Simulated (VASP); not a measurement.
## TbS: single point with PBE

TbS:

```
CELL_PARAMETERS angstrom
0.00000 2.75800 2.75800
2.75800 0.00000 2.75800
2.75800 2.75800 0.00000
ATOMIC_POSITIONS crystal
Tb 0.00000 0.00000 0.00000
S 0.50000 0.50000 0.50000
```

```
Program                : VASP 6.6.1
Task                   : single point
Functional             : PBE
Potentials or basis    : VASP PAW PBE potentials, release 64 (Tb, S)
Cutoff                 : 520 eV
k mesh                 : 8 × 8 × 8
Occupations            : fermi-dirac, width 0.05 eV
Spin                   : collinear spin, ferromagnetic start
Starting moments       : [7.5, 0.0] μB
Further INCAR settings : ALGO = Normal; EDIFF = 1e-07; NBANDS = 24
```

```yaml
Pressure: 2.4 GPa
Band_gap_on_the_k_mesh: none (metal or under the smearing width)
Net_moment: 5.58 μB per cell
Site_moments: Tb +5.57; S -0.01 μB
Valence_electrons_inside_the_program's_atomic_spheres: Tb 16.37; S 3.79
```

Levels at points of the mesh, in eV from the Fermi level:
Spin up:
| k point | band 13 | band 14 | band 15 | band 16 | band 17 | band 18 |
| --- | --- | --- | --- | --- | --- | --- |
| (0.00, 0.00, 0.00) | -2.45 | -2.45 | -2.45 | 0.27 | 0.27 | 0.27 |
| (0.50, 0.00, 0.00) | -4.15 | -4.12 | -4.12 | 2.87 | 3.29 | 3.49 |
| (0.50, 0.50, 0.00) | -4.15 | -3.10 | -3.10 | -1.93 | 2.52 | 3.50 |
Spin down:
| k point | band 5 | band 6 | band 7 | band 8 | band 9 | band 10 | band 11 | band 12 | band 13 | band 14 |
| --- | --- | --- | --- | --- | --- | --- | --- | --- | --- | --- |
| (0.00, 0.00, 0.00) | -14.76 | -3.34 | -3.34 | -3.34 | -0.04 | 0.23 | 0.23 | 0.23 | 0.59 | 0.59 |
| (0.50, 0.00, 0.00) | -13.25 | -6.72 | -4.89 | -4.89 | -0.13 | 0.01 | 0.01 | 0.14 | 0.14 | 0.21 |
| (0.50, 0.50, 0.00) | -14.19 | -4.75 | -3.73 | -3.73 | -1.80 | 0.08 | 0.09 | 0.14 | 0.14 | 0.20 |

Run time: 3.2 min on 1 thread of Intel(R) Xeon(R) 6975P-C (Granite Rapids), with other jobs on the host, peak memory 0.23 GiB.

Caveat: the magnetic or orbital state may not be the lowest; spin-orbit coupling is left out, which moves the levels of the heavy elements; without U or exact exchange the f levels are misplaced, which can shift volumes. The state reached can hang on the start; a lower one may exist.
